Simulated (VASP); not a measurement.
# Settings for Al₂Pt: molecular dynamics at constant energy

Al₂Pt, Fm-3m (no. 225), 12 atoms in the cell. LDA, molecular dynamics; PAW potentials Pt, Al (LDA set). VASP 6.6.1.

Wanted: spread of the conserved energy within 0.5 meV/atom; rise of the mean potential energy above the start within 2 meV/atom; mean pressure within 0.5 GPa.

Ensemble: NVE; Starting temperature (K): 1000.

POSCAR:
```
Al2Pt
1.0
    5.9100000000      0.0000000000      0.0000000000
    0.0000000000      5.9100000000      0.0000000000
    0.0000000000      0.0000000000      5.9100000000
Pt Al
4 8
Direct
    0.0000000000      0.0000000000      0.0000000000
    0.0000000000      0.5000000000      0.5000000000
    0.5000000000      0.0000000000      0.5000000000
    0.5000000000      0.5000000000      0.0000000000
    0.2500000000      0.2500000000      0.7500000000
    0.2500000000      0.7500000000      0.7500000000
    0.2500000000      0.7500000000      0.2500000000
    0.2500000000      0.2500000000      0.2500000000
    0.7500000000      0.2500000000      0.2500000000
    0.7500000000      0.7500000000      0.2500000000
    0.7500000000      0.7500000000      0.7500000000
    0.7500000000      0.2500000000      0.7500000000
```

The series start from Time step (fs): 2; Electronic threshold (eV): 1e-5; Extrapolation between steps: IWAVPR 12, NELMIN 4; k mesh: 2 × 2 × 2, shifted. Each series keeps the choices made before it, and each single choice may use up half of a tolerance.

## Time step (fs)

| Time step (fs) | Spread of the conserved energy (meV/atom) | Rise of the mean potential energy above the start (meV/atom) | Mean pressure (GPa) | Time (s) |
|---|---|---|---|---|
| 6 | 1.88 | 56.0 | 0.21 | 12 |
| 4 | 0.84 | 56.4 | 0.20 | 17 |
| 3 | 0.47 | 56.7 | 0.20 | 21 |
| 2 | 0.21 | 56.9 | 0.20 | 32 |
| 1 (reference) | 0.06 | 57.2 | 0.20 | 55 |

Chosen: 2, the loosest value from which every tighter one stays within half of the tolerance.

## Electronic threshold (eV)

| Electronic threshold (eV) | Spread of the conserved energy (meV/atom) | Rise of the mean potential energy above the start (meV/atom) | Mean pressure (GPa) | Time (s) |
|---|---|---|---|---|
| 0.001 | 0.32 | 56.8 | 0.20 | 27 |
| 0.0001 | 0.22 | 56.9 | 0.20 | 28 |
| 1e-5 | 0.21 | 56.9 | 0.20 | 32 |
| 1e-6 | 0.21 | 56.9 | 0.20 | 34 |
| 1e-7 (reference) | 0.21 | 56.9 | 0.19 | 35 |

Chosen: 0.0001.

## Extrapolation between steps

| Extrapolation between steps | Spread of the conserved energy (meV/atom) | Rise of the mean potential energy above the start (meV/atom) | Mean pressure (GPa) | Time (s) |
|---|---|---|---|---|
| IWAVPR 12, NELMIN 4 | 0.22 | 56.9 | 0.20 | 28 |
| NELMIN 2 | 0.30 | 56.8 | 0.20 | 24 |
| MAXMIX 40 | 0.23 | 56.8 | 0.20 | 29 |
| IWAVPR 11 | 0.82 | 56.6 | 0.19 | 28 |
| IWAVPR 0 | 0.85 | 56.6 | 0.19 | 38 |
| IWAVPR 13 | 0.64 | 57.0 | 0.20 | 35 |

Chosen: IWAVPR 12, NELMIN 4; no other choice that stays within half of the tolerance saves 30 % of the time.

## k mesh

| k mesh | Spread of the conserved energy (meV/atom) | Rise of the mean potential energy above the start (meV/atom) | Mean pressure (GPa) | Time (s) |
|---|---|---|---|---|
| 1 × 1 × 1 | 0.27 | 59.7 | -7.52 | 20 |
| 2 × 2 × 2, shifted | 0.22 | 56.9 | 0.20 | 28 |
| 3 × 3 × 3, Γ-centred | 0.20 | 57.3 | -1.58 | 77 |
| 4 × 4 × 4, shifted (reference) | 0.22 | 58.4 | -2.08 | 134 |

Chosen: 4 × 4 × 4, shifted; the next looser run is off by more than half of the tolerance, so convergence isn't shown beyond this value.

## All choices together

| Input | Spread of the conserved energy (meV/atom) | Rise of the mean potential energy above the start (meV/atom) | Mean pressure (GPa) | Time (s) |
|---|---|---|---|---|
| default tags, one k point, 3 fs step (naive) | 0.60 | 59.7 | -7.46 | 9.9 |
| chosen settings | 0.22 | 58.4 | -2.08 | 134 |
| reference settings throughout | 0.07 | 58.8 | -2.08 | 293 |

The chosen settings stay within the tolerance of the reference run, but the reference itself isn't shown to be converged in: k mesh.

## The input

INCAR:
```
  ALGO = Fast
  ANDERSEN_PROB = 0.0
  EDIFF = 1E-4
  ENCUT = 240
  GGA = CA
  IBRION = 0
  ISIF = 2
  ISMEAR = -1
  ISYM = 0
  KPAR = 4
  LASPH = T
  LCHARG = F
  LREAL = Auto
  LWAVE = F
  MDALGO = 1
  NELM = 60
  NELMIN = 4
  NSW = 40
  POTIM = 2.0
  PREC = Normal
  RANDOM_SEED = 472014 0 0
  SIGMA = 0.05
  TEBEG = 1000
```

KPOINTS:
```
Automatic mesh
0
Monkhorst-Pack
  4 4 4
  0 0 0
```

Commands:
```
cat potpaw_LDA.64/Pt/POTCAR potpaw_LDA.64/Al/POTCAR > POTCAR
mpirun -np 4 vasp_std > vasp.out
```

Limits: 80 fs of 12 atoms are too short for converged averages; so short a run can't show a slow drift of the energy; NELMIN = 4 forces that many electronic steps, so a loose EDIFF looks better here than it is.

The chosen input took VASP 6.6.1 134 s on 4 cores (Intel Xeon 6975P-C (Granite Rapids)), a shared host.

## An input that fails: too few electronic steps

It runs to its end, but against the unchanged starting input it is off by 181.92 meV/atom in the spread of the conserved energy, 177.1 meV/atom in the rise of the mean potential energy above the start, 1.03 GPa in the mean pressure.

Changes against the starting input:
```
- NELMIN = 4
- NELM = 60
+ NELM = 3
```
